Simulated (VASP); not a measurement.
# Hf7BO16 (a cell with a defect) in VASP: further runs

Hf7BO16 (a cell with a defect) is run at these levels: PBE, LDA; tasks: single point.

All numbers are computed with VASP 6.6.1; they aren't measurements. Logs are shortened: lines on timing, memory, paths and dates and some standing lists are left out, and cuts for length are marked.

### Step 1. The cell of the first run

The cell holds a defect, 24 atoms: a = 7.471 Å, b = 6.784 Å, c = 7.336 Å, α = 63.75°, β = 65.72°, γ = 61.72°.

### Step 2. Single point, PBE

INCAR reads:

```
SYSTEM = Hf7BO16
ALGO = Normal ; EDIFF = 1E-6
ENCUT = 520 ; GGA = PE
GGA_COMPAT = .FALSE. ; ISIF = 2
ISMEAR = 0 ; LASPH = .TRUE.
LCHARG = .FALSE. ; LREAL = .FALSE.
LWAVE = .FALSE. ; NBANDS = 102
NELECT = 170.0 ; NELM = 120
PREC = Accurate ; SIGMA = 0.01
```

KPOINTS reads:

```
Automatic mesh
0
Gamma
  1 1 1
  0.25 0.25 0.25
```

POSCAR reads:

```
Hf7BO16
1.0
   -0.8929106187      5.2124939765      5.2775973300
    4.2687115496      0.0000000000      5.2725637241
    5.1616221682      5.2124939765     -0.0050336059
Hf B O
7 1 16
Direct
    0.4383001128      0.2771620911      0.0183010921
    0.9297252685      0.7766922969      0.5161115857
    0.0097094351      0.7835532177      0.9449623534
    0.5007866331      0.2698615633      0.4430958086
    0.0645974463      0.2181704502      0.4914828359
    0.5472524156      0.7505757218      0.9755836507
    0.9808092104      0.2298152968      0.0561503494
    0.6131317682      0.5353575335      0.5024690942
    0.0984208265      0.8590159230      0.6185913065
    0.6339938340      0.3446419140      0.1140735992
    0.0942546770      0.4226565486      0.1293372072
    0.6071575137      0.9372283590      0.6494094679
    0.3440337725      0.6560062391      0.9359005641
    0.8640913089      0.1634019116      0.3880605223
    0.3796220661      0.1176858100      0.3492865329
    0.8794339179      0.5862767506      0.8655659411
    0.3018777869      0.0488584834      0.0321167162
    0.7890230901      0.5380079430      0.5199299550
    0.0373350040      0.1326409671      0.8028748016
    0.5627969420      0.6072867728      0.3147937889
    0.1869967307      0.4703082479      0.4820001041
    0.6926736402      0.9784800109      0.9680801232
    0.4992100324      0.3991639350      0.6711862713
    0.9544991209      0.8843282384      0.2001176651
```

Potentials or basis: VASP PAW PBE potentials, release 64 (Hf_pv, B, O).

On the command line:

```console
$ cat potpaw_PBE.64/Hf_pv/POTCAR potpaw_PBE.64/B/POTCAR potpaw_PBE.64/O/POTCAR > POTCAR
$ mpirun -np 1 vasp_std > vasp.out
```

OUTCAR:

```text
SYSTEM = Hf7BO16
   EDIFF = 1E-6
   ENCUT = 520
   GGA = PE
   ISIF = 2
   ISMEAR = 0
   LASPH = .TRUE.
   LREAL = .FALSE.
   NELECT = 170.0
   NELM = 120
   PREC = Accurate

 ion  position               nearest neighbor table
   1  0.438  0.277  0.018-  22 2.07  15 2.12  10 2.15  17 2.17  13 2.17  11 2.20  23 2.22   4 3.31
                             6 3.40   3 3.42   5 3.44   7 3.47   6 3.53
   2  0.930  0.777  0.516-  24 2.05   9 2.07  21 2.09  12 2.11  14 2.23  16 2.26  18 2.30   4 3.38
                             6 3.40   7 3.44   3 3.46   5 3.50   5 3.50
   3  0.010  0.784  0.945-  22 2.07   9 2.09  24 2.09  11 2.13  19 2.20  13 2.20  16 2.34   5 3.36
                             7 3.36   1 3.42   2 3.46   6 3.48   7 3.57
   4  0.501  0.270  0.443-  21 2.05  12 2.07  15 2.09  10 2.12  23 2.20  20 2.25  14 2.36   8 2.56
                             5 3.30   1 3.31   2 3.38   7 3.52   6 3.57
   5  0.065  0.218  0.491-  19 2.04  15 2.04   9 2.11  14 2.16  18 2.19  21 2.26  11 2.36   8 3.01
                             4 3.30   3 3.36   1 3.44   7 3.46   2 3.50   2 3.50
   6  0.547  0.751  0.976-  17 2.06  13 2.06  12 2.12  16 2.14  22 2.25  20 2.27  10 2.33   1 3.40
                             2 3.40   3 3.48   7 3.49   1 3.53   4 3.57
   7  0.981  0.230  0.056-  19 2.06  17 2.08  16 2.13  14 2.13  24 2.17  11 2.18  10 2.23   3 3.36
                             2 3.44   5 3.46   1 3.47   6 3.49   4 3.52   3 3.57
   8  0.613  0.535  0.502-  18 1.38  20 1.39  23 1.41   4 2.56   5 3.01
   9  0.098  0.859  0.619-   2 2.07   3 2.09   5 2.11
  10  0.634  0.345  0.114-   4 2.12   1 2.15   7 2.23   6 2.33
  11  0.094  0.423  0.129-   3 2.13   7 2.18   1 2.20   5 2.36
  12  0.607  0.937  0.649-   4 2.07   2 2.11   6 2.12
  13  0.344  0.656  0.936-   6 2.06   1 2.17   3 2.20
  14  0.864  0.163  0.388-   7 2.13   5 2.16   2 2.23   4 2.36
  15  0.380  0.118  0.349-   5 2.04   4 2.09   1 2.12
  16  0.879  0.586  0.866-   7 2.13   6 2.14   2 2.26   3 2.34
  17  0.302  0.049  0.032-   6 2.06   7 2.08   1 2.17
  18  0.789  0.538  0.520-   8 1.38   5 2.19   2 2.30
  19  0.037  0.133  0.803-   5 2.04   7 2.06   3 2.20
  20  0.563  0.607  0.315-   8 1.39   4 2.25   6 2.27
  21  0.187  0.470  0.482-   4 2.05   2 2.09   5 2.26
  22  0.693  0.978  0.968-   3 2.07   1 2.07   6 2.25
  23  0.499  0.399  0.671-   8 1.41   4 2.20   1 2.22
  24  0.954  0.884  0.200-   2 2.05   3 2.09   7 2.17

  LATTYP: Found a base centered monoclinic cell.
 ALAT       =    10.3232492453
 B/A-ratio  =     1.0098552990
 C/A-ratio  =     0.6571515134
 COS(beta)  =    -0.6284796799

  Lattice vectors:

 A1 = (  -5.1616221683,   5.2124939765,   0.0050336059)
 A2 = (  -5.1616221682,  -5.2124939765,   0.0050336059)
 A3 = (   4.2687115496,   0.0000000000,   5.2725637241)

Analysis of symmetry for initial positions (statically):
=====================================================================
 Subroutine PRICEL returns:
 Original cell was already a primitive cell.

 Routine SETGRP: Setting up the symmetry group for a
 base centered monoclinic supercell.

 Subroutine GETGRP returns: Found  1 space group operations
 (whereof  1 operations were pure point group operations)
 out of a pool of  4 trial point group operations.

The static configuration has the point symmetry C_1 .

Analysis of symmetry for dynamics (positions and initial velocities):
=====================================================================
 Subroutine PRICEL returns:
 Original cell was already a primitive cell.

 Routine SETGRP: Setting up the symmetry group for a
 base centered monoclinic supercell.

 Subroutine GETGRP returns: Found  1 space group operations
 (whereof  1 operations were pure point group operations)
 out of a pool of  4 trial point group operations.

The dynamic configuration has the point symmetry C_1 .

 Subroutine INISYM returns: Found  1 space group operations
 (whereof  1 operations are pure point group operations),
 and found     1 'primitive' translations

----------------------------------------------------------------------------------------

                                     Primitive cell

  volume of cell :     283.9399

  direct lattice vectors                    reciprocal lattice vectors
    -0.892910619  5.212493977  5.277597330    -0.096792351  0.095923372  0.078363895
     4.268711550  0.000000000  5.272563724     0.096977163 -0.095923372  0.111147536
     5.161622168  5.212493977 -0.005033606     0.096792351  0.095923372 -0.078363895

  length of vectors
     7.471306205  6.783938865  7.335697799     0.157197178  0.175953511  0.157197178

  position of ions in fractional coordinates (direct lattice)
     0.438300113  0.277162091  0.018301092
     0.929725269  0.776692297  0.516111586
     0.009709435  0.783553218  0.944962353
     0.500786633  0.269861563  0.443095809
     0.064597446  0.218170450  0.491482836
     0.547252416  0.750575722  0.975583651
[... 16 lines left out ...]
     0.499210032  0.399163935  0.671186271
     0.954499121  0.884328238  0.200117665

  ion indices of the primitive-cell ions
   primitive index   ion index
                 1           1
                 2           2
                 3           3
                 4           4
                 5           5
                 6           6
[... 16 lines left out ...]
                23          23
                24          24

----------------------------------------------------------------------------------------

 KPOINTS: Automatic mesh

Automatic generation of k-mesh.
 Grid dimensions read from file:
 generate k-points for:    1    1    1

 Generating k-lattice:

  Cartesian coordinates                     Fractional coordinates (reciprocal lattice)
    -0.096792351  0.095923372  0.078363895     1.000000000  0.000000000  0.000000000
     0.096977163 -0.095923372  0.111147536    -0.000000000  1.000000000  0.000000000
     0.096792351  0.095923372 -0.078363895     0.000000000  0.000000000  1.000000000

  Length of vectors
     0.157197178  0.175953511  0.157197178

  Shift w.r.t. Gamma in fractional coordinates (k-lattice)
     0.250000000  0.250000000  0.250000000

 Subroutine IBZKPT returns following result:
 ===========================================

 Found      2 irreducible k-points:

 Following reciprocal coordinates:
            Coordinates               Weight
  0.250000  0.250000  0.250000      2.000000
  0.000000 -0.250000 -0.000000      2.000000
   k-points           NKPTS =      2   k-points in BZ     NKDIM =      2   number of bands    NBANDS=    102
   number of dos      NEDOS =    301   number of ions     NIONS =     24
   total plane-waves  NPLWV = 156800
   dimension x,y,z NGX =    56 NGY =   50 NGZ =   56
   dimension x,y,z NGXF=   112 NGYF=  100 NGZF=  112
   ions per type =               7   1  16
   NGX,Y,Z   is equivalent  to a cutoff of  12.46, 12.25, 12.69 a.u.
   NGXF,Y,Z  is equivalent  to a cutoff of  24.92, 24.51, 25.38 a.u.
 SYSTEM =  Hf7BO16
   PREC   = accura    normal or accurate (medium, high low for compatibility)
   ISTART =      0    job   : 0-new  1-cont  2-samecut
   ICHARG =      2    charge: 1-file 2-atom 10-const
   ISPIN  =      1    spin polarized calculation?
   LNONCOLLINEAR =      F non collinear calculations
   LSORBIT =      F    spin-orbit coupling
   LASPH  =      T    aspherical Exc in radial PAW
   ENCUT  =  520.0 eV  38.22 Ry    6.18 a.u.  13.89 12.61 13.64*2*pi/ulx,y,z
   NELM   =    120;   NELMIN=  2; NELMDL= -5     # of ELM steps
   EDIFF  = 0.1E-05   stopping-criterion for ELM
   LREAL  =      F    real-space projection
   EDIFFG = 0.1E-04   stopping-criterion for IOM
   NSW    =      0    number of steps for IOM
   IBRION =     -1    ionic relax: 0-MD 1-quasi-New 2-CG
   NFREE  =      0    steps in history (QN), initial steepest desc. (CG)
   ISIF   =      2    stress and relaxation
   ISYM   =      2    0-nonsym 1-usesym 2-fastsym
   POTIM  = 0.5000    time-step for ionic-motion
   TEBEG  =    0.0;   TEEND  =   0.0 temperature during run
   PSTRESS=    0.0 pullay stress
   NELECT =     170.0000    total number of electrons
   NUPDOWN=      -1.0000    fix difference up-down
   EMIN   =  10.00;   EMAX   =-10.00  energy-range for DOS
   EFERMI =   0.00;   METHOD = LEGACY
   ISMEAR =     0;   SIGMA  =   0.01  broadening in eV -4-tet -1-fermi 0-gaus
   EFERMI_NEDOS =   21; number of points for ismear=-14 and -15
   IALGO  =     38    algorithm
   IMIX   =      4    mixing-type and parameters
     AMIX     =   0.40;   BMIX     =  1.00
     AMIX_MAG =   1.60;   BMIX_MAG =  1.00
  volume/ion in A,a.u.               =      11.83        79.84
  Fermi-wavevector in a.u.,A,eV,Ry     =   1.379799  2.607441 25.903371  1.903844
  Thomas-Fermi vector in A             =   2.504735
   LORBIT       =      0    0 simple, 1 ext, 2 COOP (PROOUT), +10 PAW based schemes
   GGA     = PE    functional components
   LHFCALC =     F    Hartree Fock is set to
   AEXX    =    0.0000 exact exchange contribution
   IVDW    =     0    specifies the selected vdW correction
   LEPSILON=     F    determine dielectric tensor
   LRPA    =     F    only Hartree local field effects (RPA)
 non-spin polarized calculation
 Gauss-broadening in eV      SIGMA  =   0.01
  energy-cutoff  :      520.00
  volume of cell :      283.94
 maximum number of plane-waves:      7636
 NGX is ok and might be reduce to    56
   NGX = 27   NGY = 25   NGZ = 27

 number of electron     169.9999996 magnetization

 Free energy of the ion-electron system (eV)
  ---------------------------------------------------
  ext. energy  EPLUGINS =         0.00000000
  ---------------------------------------------------
  free energy    TOTEN  =      -231.68139426 eV

  energy without entropy =     -231.68139426  energy(sigma->0) =     -231.68139426

 E-fermi :   2.4806     XC(G=0): -11.0223

 val. band max:        2.4013749429   @ k =   0.2500   0.2500   0.2500
 cond. band min:       6.7234053835   @ k =   0.2500   0.2500   0.2500
 fundamental gap:      4.3220304405
 Fermi energy:         2.4806075845

 k-point     1 :       0.2500    0.2500    0.2500
  band No.  band energies     occupation
      1     -27.2681      2.00000
      2     -27.2342      2.00000
      3     -27.2125      2.00000
      4     -27.1839      2.00000
      5     -27.1484      2.00000
      6     -27.0816      2.00000
[... 89 lines left out ...]
     96       8.3758      0.00000
     97       8.4410      0.00000

 k-point     2 :       0.0000   -0.2500   -0.0000
  band No.  band energies     occupation
      1     -27.2816      2.00000
      2     -27.2397      2.00000
      3     -27.1956      2.00000
      4     -27.1839      2.00000
      5     -27.1384      2.00000
      6     -27.0859      2.00000
[... 89 lines left out ...]
     96       8.3897      0.00000
     97       8.5258      0.00000
 [bands above 97 left out]

------------------------ aborting loop because EDIFF is reached ----------------------------------------

  FORCE on cell =-STRESS in cart. coord.  units (eV):
  Direction    XX          YY          ZZ          XY          YZ          ZX
  --------------------------------------------------------------------------------------
  -------------------------------------------------------------------------------------
  Total        4.8920863      2.1444926      1.1224450     -0.3583058      0.9577590      0.4624570
  in kB       27.6044009     12.1006518      6.3335803     -2.0217993      5.4043125      2.6094894
  external PRESSURE =      15.3462110 kB  Pullay stress =       0.0000000 kB

 VOLUME and BASIS-vectors are now :
 -----------------------------------------------------------------------------
  energy-cutoff  :      520.00
  volume of cell :      283.94
      direct lattice vectors                 reciprocal lattice vectors
    -0.892910619  5.212493977  5.277597330    -0.096792351  0.095923372  0.078363895
     4.268711550  0.000000000  5.272563724     0.096977163 -0.095923372  0.111147536
     5.161622168  5.212493977 -0.005033606     0.096792351  0.095923372 -0.078363895

 POSITION                                       TOTAL-FORCE (eV/Angst)
 -----------------------------------------------------------------------------------
      0.88623      2.38003      3.77443         0.019066      0.080161      0.070303
      5.14929      7.53642      8.99928        -0.081889     -0.008827      0.072449
      8.21363      4.97622      4.17782         0.018047     -0.001506      0.132651
      2.99190      4.91998      4.06358        -0.102296     -0.087952      0.090618
      3.41048      2.89857      1.48876        -0.016548      0.087418      0.024613
      7.75094      7.93777      6.84073        -0.017736      0.093380      0.010545
[... 16 lines left out ...]
      4.72258      6.10068      4.73587        -0.060010      0.029710     -0.212243
      3.95559      6.01843      9.69913         0.005420      0.089931     -0.029225
 -----------------------------------------------------------------------------------
    total drift:                                0.000386      0.000833     -0.000672

  FREE ENERGIE OF THE ION-ELECTRON SYSTEM (eV)
  ---------------------------------------------------
  free  energy   TOTEN  =      -231.6813942614 eV

  energy  without entropy=     -231.6813942614  energy(sigma->0) =     -231.68139426
```

Run time: 2.6 min. Hardware: 1 thread of Intel Xeon 8481C, shared host; peak memory 0.41 GiB.

Results:

```yaml
Free_energy: -231.6814 eV
Largest_force: 0.223 eV/Å
```

Forces in eV/Å, atoms in the order of the input:
```
Hf   0.019  0.080  0.070
Hf  -0.082 -0.009  0.072
Hf   0.018 -0.002  0.133
Hf  -0.102 -0.088  0.091
Hf  -0.017  0.087  0.025
Hf  -0.018  0.093  0.011
Hf  -0.013 -0.026 -0.113
B    0.022 -0.003  0.079
O    0.161 -0.085 -0.092
O   -0.070 -0.034 -0.010
O   -0.085  0.013  0.041
O   -0.007  0.044 -0.007
O    0.075  0.086 -0.062
O   -0.020  0.028  0.068
O    0.131 -0.102  0.036
O    0.056 -0.036  0.014
O    0.008  0.024  0.072
O   -0.003  0.143  0.114
O   -0.006 -0.080 -0.034
O   -0.050 -0.144 -0.077
O    0.003 -0.021 -0.104
O    0.034 -0.087 -0.084
O   -0.060  0.030 -0.212
O    0.005  0.090 -0.029
```

Caveat: the k points lie up to 0.55 Å⁻¹ apart; the cell carries a net charge on a neutralising background, which shifts energy and pressure; the cell is charged against a uniform background, so pressure and absolute levels hang on convention; spin-orbit coupling is left out, which moves the levels of the heavy elements.

[end of part 1 of 2]
